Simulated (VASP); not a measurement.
# LaS (Fm-3m) in VASP: a series of runs, part 2 of 4

VASP 6.6.1. The steps go on from the part before.

## 3. Relaxation of cell and atoms, r2SCAN (cell and atoms relaxed from 0.94 times the given volume)

Input file POSCAR:

```
LaS
1.0
    0.0000000000      2.8672485402      2.8672485402
    2.8672485402      0.0000000000      2.8672485402
    2.8672485402      2.8672485402      0.0000000000
La S
1 1
Direct
    0.0000000000      0.0000000000      0.0000000000
    0.5000000000      0.5000000000      0.5000000000
```

Input file INCAR.step1:

```
SYSTEM = LaS
ALGO = Normal
EDIFF = 1E-4
ENCUT = 600
GGA = PE
ISMEAR = -1
LASPH = .TRUE.
LCHARG = .FALSE.
LREAL = .FALSE.
LWAVE = .TRUE.
NELM = 100
PREC = Accurate
SIGMA = 0.02
```

Input file INCAR.step2:

```
SYSTEM = LaS
ALGO = Normal
EDIFF = 1E-6
EDIFFG = -0.005
ENCUT = 600
IBRION = 2
ISIF = 3
ISMEAR = -1
ISTART = 1
LASPH = .TRUE.
LCHARG = .FALSE.
LMIXTAU = .TRUE.
LREAL = .FALSE.
LWAVE = .FALSE.
METAGGA = R2SCAN
NELM = 100
NSW = 100
PREC = Accurate
SIGMA = 0.02
```

Input file KPOINTS:

```
k-points
0
G
  7 7 7
  0 0 0
```

Potentials or basis: VASP PAW PBE potentials, release 64 (La, S).

Launch:

```
> cat potpaw_PBE.64/La/POTCAR potpaw_PBE.64/S/POTCAR > POTCAR
> cp INCAR.step1 INCAR
> mpirun -np 1 vasp_std > vasp.out
> cp INCAR.step2 INCAR
> mpirun -np 1 vasp_std > vasp.out
```

OUTCAR:

```text
SYSTEM = LaS
   EDIFF = 1E-6
   EDIFFG = -0.005
   ENCUT = 600
   IBRION = 2
   ISIF = 3
   ISMEAR = -1
   ISTART = 1
   LASPH = .TRUE.
   LREAL = .FALSE.
   METAGGA = R2SCAN
   NELM = 100
   NSW = 100
   PREC = Accurate

 ion  position               nearest neighbor table
   1  0.000  0.000  0.000-   2 2.87   2 2.87   2 2.87   2 2.87   2 2.87   2 2.87
   2  0.500  0.500  0.500-   1 2.87   1 2.87   1 2.87   1 2.87   1 2.87   1 2.87

  LATTYP: Found a face centered cubic cell.
 ALAT       =     5.7344970804

  Lattice vectors:

 A1 = (   0.0000000000,   2.8672485402,   2.8672485402)
 A2 = (   2.8672485402,   0.0000000000,   2.8672485402)
 A3 = (   2.8672485402,   2.8672485402,   0.0000000000)

Analysis of symmetry for initial positions (statically):
=====================================================================
 Subroutine PRICEL returns:
 Original cell was already a primitive cell.

 Routine SETGRP: Setting up the symmetry group for a
 face centered cubic supercell.

 Subroutine GETGRP returns: Found 48 space group operations
 (whereof 48 operations were pure point group operations)
 out of a pool of 48 trial point group operations.

The static configuration has the point symmetry O_h .

Analysis of symmetry for dynamics (positions and initial velocities):
=====================================================================
 Subroutine PRICEL returns:
 Original cell was already a primitive cell.

 Routine SETGRP: Setting up the symmetry group for a
 face centered cubic supercell.

 Subroutine GETGRP returns: Found 48 space group operations
 (whereof 48 operations were pure point group operations)
 out of a pool of 48 trial point group operations.

The dynamic configuration has the point symmetry O_h .

 Subroutine INISYM returns: Found 48 space group operations
 (whereof 48 operations are pure point group operations),
 and found     1 'primitive' translations

----------------------------------------------------------------------------------------

                                     Primitive cell

  volume of cell :      47.1440

  direct lattice vectors                    reciprocal lattice vectors
     0.000000000  2.867248540  2.867248540    -0.174383208  0.174383208  0.174383208
     2.867248540  0.000000000  2.867248540     0.174383208 -0.174383208  0.174383208
     2.867248540  2.867248540  0.000000000     0.174383208  0.174383208 -0.174383208

  length of vectors
     4.054901772  4.054901772  4.054901772     0.302040577  0.302040577  0.302040577

  position of ions in fractional coordinates (direct lattice)
     0.000000000  0.000000000  0.000000000
     0.500000000  0.500000000  0.500000000

  ion indices of the primitive-cell ions
   primitive index   ion index
                 1           1
                 2           2

----------------------------------------------------------------------------------------

 KPOINTS: k-points

Automatic generation of k-mesh.
[... 23 lines left out ...]
  0.000000  0.000000  0.000000      1.000000
  0.142857  0.000000  0.000000      8.000000
  0.285714  0.000000  0.000000      8.000000
  0.428571  0.000000  0.000000      8.000000
  0.142857  0.142857  0.000000      6.000000
  0.285714  0.142857  0.000000     24.000000
[... 12 lines left out ...]
 -0.428571  0.428571  0.142857     24.000000
 -0.285714  0.428571  0.142857     24.000000
   k-points           NKPTS =     20   k-points in BZ     NKDIM =     20   number of bands    NBANDS=     12
   number of dos      NEDOS =    301   number of ions     NIONS =      2
   total plane-waves  NPLWV =  32768
   dimension x,y,z NGX =    32 NGY =   32 NGZ =   32
   dimension x,y,z NGXF=    64 NGYF=   64 NGZF=   64
   ions per type =               1   1
   NGX,Y,Z   is equivalent  to a cutoff of  13.12, 13.12, 13.12 a.u.
   NGXF,Y,Z  is equivalent  to a cutoff of  26.24, 26.24, 26.24 a.u.
 SYSTEM =  LaS
   PREC   = accura    normal or accurate (medium, high low for compatibility)
   ISTART =      1    job   : 0-new  1-cont  2-samecut
   ICHARG =      0    charge: 1-file 2-atom 10-const
   ISPIN  =      1    spin polarized calculation?
   LNONCOLLINEAR =      F non collinear calculations
   LSORBIT =      F    spin-orbit coupling
   LASPH  =      T    aspherical Exc in radial PAW
   ENCUT  =  600.0 eV  44.10 Ry    6.64 a.u.   8.10  8.10  8.10*2*pi/ulx,y,z
   NELM   =    100;   NELMIN=  2; NELMDL=  0     # of ELM steps
   EDIFF  = 0.1E-05   stopping-criterion for ELM
   LREAL  =      F    real-space projection
   EDIFFG = -.5E-02   stopping-criterion for IOM
   NSW    =    100    number of steps for IOM
   IBRION =      2    ionic relax: 0-MD 1-quasi-New 2-CG
   NFREE  =      1    steps in history (QN), initial steepest desc. (CG)
   ISIF   =      3    stress and relaxation
   ISYM   =      2    0-nonsym 1-usesym 2-fastsym
   POTIM  = 0.5000    time-step for ionic-motion
   TEBEG  =    0.0;   TEEND  =   0.0 temperature during run
   PSTRESS=    0.0 pullay stress
   NELECT =      17.0000    total number of electrons
   NUPDOWN=      -1.0000    fix difference up-down
   EMIN   =  10.00;   EMAX   =-10.00  energy-range for DOS
   EFERMI =   0.00;   METHOD = LEGACY
   ISMEAR =    -1;   SIGMA  =   0.02  broadening in eV -4-tet -1-fermi 0-gaus
   EFERMI_NEDOS =   21; number of points for ismear=-14 and -15
   IALGO  =     38    algorithm
   IMIX   =      4    mixing-type and parameters
     AMIX     =   0.40;   BMIX     =  1.00
     AMIX_MAG =   1.60;   BMIX_MAG =  1.00
  volume/ion in A,a.u.               =      23.57       159.07
  Fermi-wavevector in a.u.,A,eV,Ry     =   1.165241  2.201986 18.473812  1.357787
  Thomas-Fermi vector in A             =   2.301769
   LORBIT       =      0    0 simple, 1 ext, 2 COOP (PROOUT), +10 PAW based schemes
   METAGGA = R2SCAN    functional components
   LHFCALC =     F    Hartree Fock is set to
   AEXX    =    0.0000 exact exchange contribution
   IVDW    =     0    specifies the selected vdW correction
   LEPSILON=     F    determine dielectric tensor
   LRPA    =     F    only Hartree local field effects (RPA)
 conjugate gradient relaxation of ions
 non-spin polarized calculation
  energy-cutoff  :      600.00
  volume of cell :       47.14
 maximum number of plane-waves:      1600
   NGX = 17   NGY = 17   NGZ = 17

--------------------------------------- Ionic step        1  -------------------------------------------

 number of electron      17.0000001 magnetization

 Free energy of the ion-electron system (eV)
  ---------------------------------------------------
  ext. energy  EPLUGINS =         0.00000000
  ---------------------------------------------------
  free energy    TOTEN  =       -42.53389712 eV

  energy without entropy =      -42.53138747  energy(sigma->0) =      -42.53264229

------------------------ aborting loop because EDIFF is reached ----------------------------------------

  FORCE on cell =-STRESS in cart. coord.  units (eV):
  Direction    XX          YY          ZZ          XY          YZ          ZX
  --------------------------------------------------------------------------------------
  -------------------------------------------------------------------------------------
  Total        2.2794653      2.2794653      2.2794653      0.0000000      0.0000000     -0.0000000
  in kB       77.4671455     77.4671455     77.4671455      0.0000000      0.0000000     -0.0000000
  external PRESSURE =      77.4671455 kB  Pullay stress =       0.0000000 kB
[... 89 lines left out ...]
  FREE ENERGIE OF THE ION-ELECTRON SYSTEM (eV)
  ---------------------------------------------------
  free  energy   TOTEN  =       -42.6194303269 eV

  energy  without entropy=      -42.6164008300  energy(sigma->0) =      -42.61791558

[... ionic steps 4 to 15 ...]

--------------------------------------- Ionic step       16  -------------------------------------------

 number of electron      16.9999999 magnetization

------------------------ aborting loop because EDIFF is reached ----------------------------------------
[... 67 lines left out ...]
--------------------------------------- Ionic step       18  -------------------------------------------

 number of electron      16.9999999 magnetization

 Free energy of the ion-electron system (eV)
  ---------------------------------------------------
  ext. energy  EPLUGINS =         0.00000000
  ---------------------------------------------------
  free energy    TOTEN  =       -42.61944218 eV

  energy without entropy =      -42.61641717  energy(sigma->0) =      -42.61792967

 E-fermi :   9.1433     XC(G=0): -10.5169

 val. band max:        9.0862172397   @ k =  -0.1429   0.1429   0.0000
 cond. band min:       9.1436539912   @ k =   0.1429   0.0000   0.0000
 fundamental gap:      0.0574367515
 Fermi energy:         9.1432982103

 k-point     1 :       0.0000    0.0000    0.0000
  band No.  band energies     occupation
      1     -25.4745      2.00000
      2      -8.5658      2.00000
      3      -8.5658      2.00000
      4      -8.5658      2.00000
      5      -5.7670      2.00000
      6       5.3032      2.00000
      7       5.3032      2.00000
      8       5.3032      2.00000
      9       9.1807      0.26707
     10       9.1807      0.26707
     11       9.1807      0.26706
     12      10.1887      0.00000
[... 312 lines left out ...]
  FREE ENERGIE OF THE ION-ELECTRON SYSTEM (eV)
  ---------------------------------------------------
  free  energy   TOTEN  =       -42.6194421807 eV

  energy  without entropy=      -42.6164171682  energy(sigma->0) =      -42.61792967

 reached required accuracy - stopping structural energy minimisation
```

Run time: 4.2 min. Hardware: 1 thread of Intel Xeon Platinum 8488C (Sapphire Rapids), shared host; peak memory 0.21 GiB.

What came out:

```yaml
Free_energy: -42.6194 eV
Relaxed_volume: 25.47 Å³/atom
Relaxed_cell: a = 4.161 Å, b = 4.161 Å, c = 4.161 Å, α = 60.00°, β = 60.00°, γ = 60.00°
Space_group_after_relaxing_to_0.05_Å: Fm-3m (No. 225)
Energy_gained_by_relaxing: 42.8 meV/atom
Ionic_steps: 18
Pressure_after_relaxing: 0.0 GPa
Band_gap_on_the_k_mesh: none (metal or under the smearing width)
```

Step by step:
| step | energy change (eV) | largest force (eV/Å) | pressure (GPa) | volume (Å³) |
| --- | --- | --- | --- | --- |
| 1 | 0.0000 | 0.0000 | 7.75 | 47.14 |
| 2 | 0.0006 | 0.0000 | -5.76 | 55.36 |
| 3 | -0.0855 | 0.0000 | -0.08 | 50.99 |
| 4 | -0.0855 | 0.0000 | 0.06 | 50.91 |
| 5 | -0.0855 | 0.0000 | 0.06 | 50.91 |
| 6 | -0.0855 | 0.0000 | 0.06 | 50.91 |
| 7 | -0.0855 | 0.0000 | 0.06 | 50.91 |
| 8 | -0.0855 | 0.0000 | 0.05 | 50.91 |
| 9 | -0.0855 | 0.0000 | 0.05 | 50.91 |
| 10 | -0.0855 | 0.0000 | 0.05 | 50.91 |
| 11 | -0.0855 | 0.0000 | 0.05 | 50.91 |
| 12 | -0.0855 | 0.0000 | 0.05 | 50.91 |
| 13 | -0.0855 | 0.0000 | 0.05 | 50.91 |
| 14 | -0.0855 | 0.0000 | 0.05 | 50.92 |
| 15 | -0.0855 | 0.0000 | 0.06 | 50.92 |
| 16 | -0.0855 | 0.0000 | 0.06 | 50.92 |
| 17 | -0.0855 | 0.0000 | 0.07 | 50.93 |
| 18 | -0.0855 | 0.0000 | 0.00 | 50.95 |

Final structure:
```
La S
1.0
     0.00000    2.94238    2.94238
     2.94238    0.00000    2.94238
     2.94238    2.94238    0.00000
La S
1 1
Direct
  0.00000 0.00000 0.00000
  0.50000 0.50000 0.50000
```

Levels at points of the mesh, in eV from the Fermi level:
```tsv
k point	band 4	band 5	band 6	band 7	band 8	band 9	band 10	band 11	band 12
(0.00, 0.00, 0.00)	-17.71	-14.91	-3.84	-3.84	-3.84	0.04	0.04	0.04	1.05
```

Caveat: the PAW data sets were made with another functional, which shifts forces and pressure a little. Zero-point motion and thermal expansion aren't in these numbers.

(Continued in part 3 of 4.)
